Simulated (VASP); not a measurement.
# SrMg (P4/mmm) in VASP: a series of runs

SrMg is run at these levels: r2SCAN; tasks: single point.

Program: VASP 6.6.1. These are calculated values, not measurements. Logs are shortened: lines on timing, memory, paths and dates and some standing lists are left out, and cuts for length are marked.

**1. The cell of the first run**

Symmetry: P4/mmm, No. 123, tetragonal system. The conventional cell has a = 3.783 Å, b = 3.783 Å, c = 3.958 Å, α = 90.00°, β = 90.00°, γ = 90.00°. Sr (site symmetry 4/mmm) has 8 Mg at 3.33 Å and 6 Sr at 3.78 to 3.96 Å within 4.4 Å. Mg (site symmetry 4/mmm) has 8 Sr at 3.33 Å and 6 Mg at 3.78 to 3.96 Å within 4.4 Å.

**2. Single point, r2SCAN (strain -0.030 along x and y, +0.015 along z)**

Contents of POSCAR:

```
SrMg
1.0
    3.7830000000      0.0000000000      0.0000000000
    0.0000000000      3.7830000000      0.0000000000
    0.0000000000      0.0000000000      3.9585000000
Sr Mg
1 1
Direct
    0.5000000000      0.5000000000      0.5000000000
    0.0000000000      0.0000000000      0.0000000000
```

Contents of INCAR.step1:

```
ALGO = Normal
EDIFF = 1E-4
ENCUT = 520
GGA = PE
ISMEAR = 0
LASPH = T
LCHARG = F
LREAL = F
LWAVE = T
NBANDS = 13
NELM = 80
PREC = Accurate
SIGMA = 0.15
```

Contents of INCAR.step2:

```
ALGO = Normal
EDIFF = 1E-7
ENCUT = 520
ISIF = 2
ISMEAR = 0
ISTART = 1
LASPH = T
LCHARG = T
LELF = T
LMIXTAU = T
LREAL = F
LVHAR = T
LWAVE = F
METAGGA = R2SCAN
NBANDS = 13
NELM = 80
PREC = Accurate
SIGMA = 0.15
```

Contents of KPOINTS:

```
k-points
0
Gamma
  12 12 12
```

Potentials or basis: VASP PAW PBE potentials, release 64 (Sr_sv, Mg).

On the command line:

```console
> cat potpaw_PBE.64/Sr_sv/POTCAR potpaw_PBE.64/Mg/POTCAR > POTCAR
> cp INCAR.step1 INCAR
> mpirun -np 1 vasp_std > vasp.out
> cp INCAR.step2 INCAR
> mpirun -np 1 vasp_std > vasp.out
```

OUTCAR:

```text
EDIFF = 1E-7
   ENCUT = 520
   ISIF = 2
   ISMEAR = 0
   ISTART = 1
   LASPH = T
   LREAL = F
   METAGGA = R2SCAN
   NELM = 80
   PREC = Accurate

 ion  position               nearest neighbor table
   1  0.500  0.500  0.500-   2 3.33   2 3.33   2 3.33   2 3.33   2 3.33   2 3.33   2 3.33   2 3.33

   2  0.000  0.000  0.000-   1 3.33   1 3.33   1 3.33   1 3.33   1 3.33   1 3.33   1 3.33   1 3.33

  LATTYP: Found a simple tetragonal cell.
 ALAT       =     3.7830000000
 C/A-ratio  =     1.0463917526

  Lattice vectors:

 A1 = (   3.7830000000,   0.0000000000,   0.0000000000)
 A2 = (   0.0000000000,   3.7830000000,   0.0000000000)
 A3 = (   0.0000000000,   0.0000000000,   3.9585000000)

Analysis of symmetry for initial positions (statically):
=====================================================================
 Subroutine PRICEL returns:
 Original cell was already a primitive cell.

 Routine SETGRP: Setting up the symmetry group for a
 simple tetragonal supercell.

 Subroutine GETGRP returns: Found 16 space group operations
 (whereof 16 operations were pure point group operations)
 out of a pool of 16 trial point group operations.

The static configuration has the point symmetry D_4h.

Analysis of symmetry for dynamics (positions and initial velocities):
=====================================================================
 Subroutine PRICEL returns:
 Original cell was already a primitive cell.

 Routine SETGRP: Setting up the symmetry group for a
 simple tetragonal supercell.

 Subroutine GETGRP returns: Found 16 space group operations
 (whereof 16 operations were pure point group operations)
 out of a pool of 16 trial point group operations.

The dynamic configuration has the point symmetry D_4h.

 Subroutine INISYM returns: Found 16 space group operations
 (whereof 16 operations are pure point group operations),
 and found     1 'primitive' translations

----------------------------------------------------------------------------------------

                                     Primitive cell

  volume of cell :      56.6504

  direct lattice vectors                    reciprocal lattice vectors
     3.783000000  0.000000000  0.000000000     0.264340471  0.000000000  0.000000000
     0.000000000  3.783000000  0.000000000     0.000000000  0.264340471  0.000000000
     0.000000000  0.000000000  3.958500000     0.000000000  0.000000000  0.252620942

  length of vectors
     3.783000000  3.783000000  3.958500000     0.264340471  0.264340471  0.252620942

  position of ions in fractional coordinates (direct lattice)
     0.500000000  0.500000000  0.500000000
     0.000000000  0.000000000  0.000000000

  ion indices of the primitive-cell ions
   primitive index   ion index
                 1           1
                 2           2

----------------------------------------------------------------------------------------

 KPOINTS: k-points

Automatic generation of k-mesh.
 Grid dimensions read from file:
 generate k-points for:   12   12   12

 Generating k-lattice:

  Cartesian coordinates                     Fractional coordinates (reciprocal lattice)
     0.022028373  0.000000000  0.000000000     0.083333333  0.000000000  0.000000000
     0.000000000  0.022028373  0.000000000     0.000000000  0.083333333  0.000000000
     0.000000000  0.000000000  0.021051745     0.000000000  0.000000000  0.083333333

  Length of vectors
     0.022028373  0.022028373  0.021051745

  Shift w.r.t. Gamma in fractional coordinates (k-lattice)
     0.000000000  0.000000000  0.000000000

 Subroutine IBZKPT returns following result:
 ===========================================

 Found    196 irreducible k-points:

 Following reciprocal coordinates:
            Coordinates               Weight
  0.000000  0.000000  0.000000      1.000000
  0.083333  0.000000  0.000000      4.000000
  0.166667  0.000000  0.000000      4.000000
  0.250000  0.000000  0.000000      4.000000
  0.333333  0.000000  0.000000      4.000000
  0.416667  0.000000  0.000000      4.000000
[... 16 lines left out ...]
  0.333333  0.333333  0.000000      4.000000
  0.416667  0.333333  0.000000      8.000000
 [... further k-points ...]
   k-points           NKPTS =    196   k-points in BZ     NKDIM =    196   number of bands    NBANDS=     13
   number of dos      NEDOS =    301   number of ions     NIONS =      2
   total plane-waves  NPLWV =  23520
   dimension x,y,z NGX =    28 NGY =   28 NGZ =   30
   dimension x,y,z NGXF=    56 NGYF=   56 NGZF=   60
   ions per type =               1   1
   NGX,Y,Z   is equivalent  to a cutoff of  12.30, 12.30, 12.60 a.u.
   NGXF,Y,Z  is equivalent  to a cutoff of  24.61, 24.61, 25.20 a.u.
 SYSTEM =  unknown system
   PREC   = accura    normal or accurate (medium, high low for compatibility)
   ISTART =      1    job   : 0-new  1-cont  2-samecut
   ICHARG =      0    charge: 1-file 2-atom 10-const
   ISPIN  =      1    spin polarized calculation?
   LNONCOLLINEAR =      F non collinear calculations
   LSORBIT =      F    spin-orbit coupling
   LASPH  =      T    aspherical Exc in radial PAW
   ENCUT  =  520.0 eV  38.22 Ry    6.18 a.u.   7.03  7.03  7.36*2*pi/ulx,y,z
   NELM   =     80;   NELMIN=  2; NELMDL=  0     # of ELM steps
   EDIFF  = 0.1E-06   stopping-criterion for ELM
   LREAL  =      F    real-space projection
   EDIFFG = 0.1E-05   stopping-criterion for IOM
   NSW    =      0    number of steps for IOM
   IBRION =     -1    ionic relax: 0-MD 1-quasi-New 2-CG
   NFREE  =      0    steps in history (QN), initial steepest desc. (CG)
   ISIF   =      2    stress and relaxation
   ISYM   =      2    0-nonsym 1-usesym 2-fastsym
   POTIM  = 0.5000    time-step for ionic-motion
   TEBEG  =    0.0;   TEEND  =   0.0 temperature during run
   PSTRESS=    0.0 pullay stress
   NELECT =      12.0000    total number of electrons
   NUPDOWN=      -1.0000    fix difference up-down
   EMIN   =  10.00;   EMAX   =-10.00  energy-range for DOS
   EFERMI =   0.00;   METHOD = LEGACY
   ISMEAR =     0;   SIGMA  =   0.15  broadening in eV -4-tet -1-fermi 0-gaus
   EFERMI_NEDOS =   21; number of points for ismear=-14 and -15
   IALGO  =     38    algorithm
   IMIX   =      4    mixing-type and parameters
     AMIX     =   0.40;   BMIX     =  1.00
     AMIX_MAG =   1.60;   BMIX_MAG =  1.00
  volume/ion in A,a.u.               =      28.33       191.15
  Fermi-wavevector in a.u.,A,eV,Ry     =   0.975890  1.844164 12.957658  0.952361
  Thomas-Fermi vector in A             =   2.106465
   LORBIT       =      0    0 simple, 1 ext, 2 COOP (PROOUT), +10 PAW based schemes
   METAGGA = R2SCAN    functional components
   LHFCALC =     F    Hartree Fock is set to
   AEXX    =    0.0000 exact exchange contribution
   IVDW    =     0    specifies the selected vdW correction
   LEPSILON=     F    determine dielectric tensor
   LRPA    =     F    only Hartree local field effects (RPA)
 non-spin polarized calculation
 Gauss-broadening in eV      SIGMA  =   0.15
  energy-cutoff  :      520.00
  volume of cell :       56.65
 maximum number of plane-waves:      1548
   NGX = 15   NGY = 15   NGZ = 15

 number of electron      12.0000000 magnetization

 Free energy of the ion-electron system (eV)
  ---------------------------------------------------
  ext. energy  EPLUGINS =         0.00000000
  ---------------------------------------------------
  free energy    TOTEN  =       -18.96781239 eV

  energy without entropy =      -18.95406636  energy(sigma->0) =      -18.96093937

 E-fermi :   2.9948     XC(G=0):  -9.3137

 val. band max:        2.9917276537   @ k =   0.2500   0.0000   0.0000
 cond. band min:       3.0022311573   @ k =   0.5000   0.4167   0.1667
 fundamental gap:      0.0105035035
 Fermi energy:         2.9947978217

 k-point     1 :       0.0000    0.0000    0.0000
  band No.  band energies     occupation
      1     -33.8349      2.00000
      2     -15.1895      2.00000
      3     -15.1531      2.00000
      4     -15.1531      2.00000
      5      -2.6080      2.00000
      6       3.6874      0.00000
      7       3.8772      0.00000
      8       7.3748      0.00000
      9       8.2444      0.00000
     10       8.2444      0.00000
     11       8.6409      0.00000
     12       8.6409      0.00000
     13       8.9841      0.00000

 k-point     2 :       0.0833    0.0000    0.0000
  band No.  band energies     occupation
      1     -33.8331      2.00000
      2     -15.1868      2.00000
      3     -15.1809      2.00000
      4     -15.1505      2.00000
      5      -2.5087      2.00000
      6       3.7121      0.00000
      7       3.8628      0.00000
      8       7.0709      0.00000
      9       7.8297      0.00000
     10       8.0729      0.00000
     11       8.6726      0.00000
     12       8.9407      0.00000
     13       9.3965      0.00000

 k-point     3 :       0.1667    0.0000    0.0000
  band No.  band energies     occupation
      1     -33.8283      2.00000
      2     -15.2560      2.00000
      3     -15.1793      2.00000
      4     -15.1436      2.00000
      5      -2.2183      2.00000
      6       3.5348      0.00000
      7       3.9781      0.00000
      8       6.5283      0.00000
      9       7.2245      0.00000
     10       7.8880      0.00000
     11       8.7618      0.00000
     12       9.4872      0.00000
     13      10.0132      0.00000

 k-point     4 :       0.2500    0.0000    0.0000
  band No.  band energies     occupation
      1     -33.8218      2.00000
      2     -15.3563      2.00000
      3     -15.1690      2.00000
      4     -15.1340      2.00000
      5      -1.7564      2.00000
      6       2.9917      1.02309
      7       4.2495      0.00000
      8       6.0128      0.00000
      9       6.6833      0.00000
     10       8.1223      0.00000
     11       8.8910      0.00000
     12      10.0538      0.00000
     13      10.5531      0.00000

 k-point     5 :       0.3333    0.0000    0.0000
  band No.  band energies     occupation
      1     -33.8152      2.00000
      2     -15.4542      2.00000
      3     -15.1587      2.00000
      4     -15.1245      2.00000
      5      -1.1481      2.00000
      6       2.1954      2.00000
      7       4.5905      0.00000
      8       5.6073      0.00000
      9       6.2658      0.00000
     10       8.8042      0.00000
     11       9.0302      0.00000
     12       9.6102      0.00000
     13      10.5887      0.00000
[... 257 lines left out ...]
 k-point    22 :       0.5000    0.2500    0.0000
  band No.  band energies     occupation
      1     -33.7961      2.00000
      2     -15.5147      2.00000
      3     -15.3010      2.00000
      4     -15.1288      2.00000
      5       0.4453      2.00000
      6       1.4012      2.00000
      7       4.2068      0.00000
      8       5.2543      0.00000
      9       5.7059      0.00000
     10       7.2865      0.00000
     11       9.7690      0.00000
     12      10.9257      0.00000
     13      10.9528      0.00000

 k-point    23 :       0.3333    0.3333    0.0000
  band No.  band energies     occupation
      1     -33.7962      2.00000
      2     -15.4142      2.00000
      3     -15.3997      2.00000
      4     -15.1289      2.00000
      5      -0.0914      2.00000
      6       2.5683      1.99994
      7       3.4492      0.00002
      8       5.5087      0.00000
      9       6.0816      0.00000
     10       6.7948      0.00000
     11       9.3939      0.00000
     12       9.5640      0.00000
     13      11.6236      0.00000

 k-point    24 :       0.4167    0.3333    0.0000
  band No.  band energies     occupation
      1     -33.7916      2.00000
      2     -15.4733      2.00000
      3     -15.3951      2.00000
      4     -15.1216      2.00000
      5       0.3051      2.00000
      6       2.2307      2.00000
      7       3.5754      0.00000
      8       5.1564      0.00000
      9       6.0431      0.00000
     10       6.7411      0.00000
     11       9.7364      0.00000
     12      10.1679      0.00000
     13      11.0978      0.00000

 [... further k-points ...]

------------------------ aborting loop because EDIFF is reached ----------------------------------------

  FORCE on cell =-STRESS in cart. coord.  units (eV):
  Direction    XX          YY          ZZ          XY          YZ          ZX
  --------------------------------------------------------------------------------------
  -------------------------------------------------------------------------------------
  Total        3.1225432      3.1225432      2.9817309      0.0000000      0.0000000      0.0000000
  in kB       88.3111847     88.3111847     84.3287572      0.0000000      0.0000000      0.0000000
  external PRESSURE =      86.9837088 kB  Pullay stress =       0.0000000 kB

 VOLUME and BASIS-vectors are now :
 -----------------------------------------------------------------------------
  energy-cutoff  :      520.00
  volume of cell :       56.65
      direct lattice vectors                 reciprocal lattice vectors
     3.783000000  0.000000000  0.000000000     0.264340471  0.000000000  0.000000000
     0.000000000  3.783000000  0.000000000     0.000000000  0.264340471  0.000000000
     0.000000000  0.000000000  3.958500000     0.000000000  0.000000000  0.252620942

 POSITION                                       TOTAL-FORCE (eV/Angst)
 -----------------------------------------------------------------------------------
      1.89150      1.89150      1.97925         0.000000      0.000000      0.000000
      0.00000      0.00000      0.00000         0.000000      0.000000      0.000000
 -----------------------------------------------------------------------------------
    total drift:                                0.000000      0.000000      0.000000

  FREE ENERGIE OF THE ION-ELECTRON SYSTEM (eV)
  ---------------------------------------------------
  free  energy   TOTEN  =       -18.9678123866 eV

  energy  without entropy=      -18.9540663557  energy(sigma->0) =      -18.96093937
```

It took 2.8 min on 1 thread of Intel Xeon 6975P-C (Granite Rapids), shared host; peak memory 0.3 GiB.

What came out:

```
Free energy            : -18.9678 eV
Pressure               : 8.7 GPa
Band gap on the k mesh : zero (bands 6 and 7 overlap by 1.69 eV)
```

Caveat: the cell differs from its parent crystal (strain -0.030 along x and y, +0.015 along z); the cell stands under pressure; the PAW data sets were made with another functional, which shifts forces and pressure a little.

**3. Single point, r2SCAN (strain -0.030 along x and y, +0.030 along z)**

Changes to POSCAR since step 2:

```diff
@@ -4,3 +4,3 @@
     0.0000000000      3.7830000000      0.0000000000
-    0.0000000000      0.0000000000      3.9585000000
+    0.0000000000      0.0000000000      4.0170000000
 Sr Mg
```

Contents of INCAR.step1:

```
SYSTEM = SrMg
ALGO = Normal
EDIFF = 1E-4
ENCUT = 520
GGA = PE
ISMEAR = 0
LASPH = .True.
LCHARG = .False.
LREAL = .False.
LWAVE = .True.
NBANDS = 13
NELM = 80
PREC = Accurate
SIGMA = 0.15
```

Contents of INCAR.step2:

```
SYSTEM = SrMg
ALGO = Normal
EDIFF = 1E-7
ENCUT = 520
ISIF = 2
ISMEAR = 0
ISTART = 1
LASPH = .True.
LCHARG = .False.
LMIXTAU = .True.
LREAL = .False.
LWAVE = .False.
METAGGA = R2SCAN
NBANDS = 13
NELM = 80
PREC = Accurate
SIGMA = 0.15
```

Contents of KPOINTS:

```
k-points
0
Gamma
  12 12 12
  0 0 0
```

Potentials or basis: VASP PAW PBE potentials, release 64 (Sr_sv, Mg).

On the command line:

```console
> cat potpaw_PBE.64/Sr_sv/POTCAR potpaw_PBE.64/Mg/POTCAR > POTCAR
> cp INCAR.step1 INCAR
> mpirun -np 1 vasp_std > vasp.out
> cp INCAR.step2 INCAR
> mpirun -np 1 vasp_std > vasp.out
```

Wall time 7.4 min (1 thread of Intel Xeon Platinum 8259CL at 2.50GHz (Skylake/Cascade Lake), shared host); peak memory 0.3 GiB.

The run converged. Its results:

* Free energy: -19.0099 eV
* Pressure: 8.0 GPa
* Band gap on the k mesh: zero (bands 6 and 7 overlap by 1.66 eV)

Stress tensor (GPa, compression positive):
```
8.19 0.00 0.00
0.00 8.19 0.00
0.00 0.00 7.64
```

Levels at points of the mesh, in eV from the Fermi level:
```csv
k point,band 3,band 4,band 5,band 6,band 7,band 8,band 9,band 10
"(0.00, 0.00, 0.00)",-18.17,-18.17,-5.57,0.68,0.93,4.14,5.28,5.28
"(0.50, 0.00, 0.00)",-18.18,-18.13,-2.64,-2.47,2.07,2.13,2.98,5.50
"(0.50, 0.50, 0.00)",-18.50,-18.14,-2.38,0.33,0.33,0.81,3.26,3.26
"(0.00, 0.00, 0.50)",-18.15,-18.15,-3.03,-2.63,1.93,2.97,2.97,5.71
"(0.50, 0.00, 0.50)",-18.40,-18.11,-2.59,-0.01,0.23,0.65,3.76,4.02
"(0.50, 0.50, 0.50)",-18.46,-18.34,-0.99,-0.88,-0.88,1.64,4.12,4.44
```

Caveat: the cell differs from its parent crystal (strain -0.030 along x and y, +0.030 along z); the cell stands under pressure; the PAW data sets were made with another functional, which shifts forces and pressure a little.
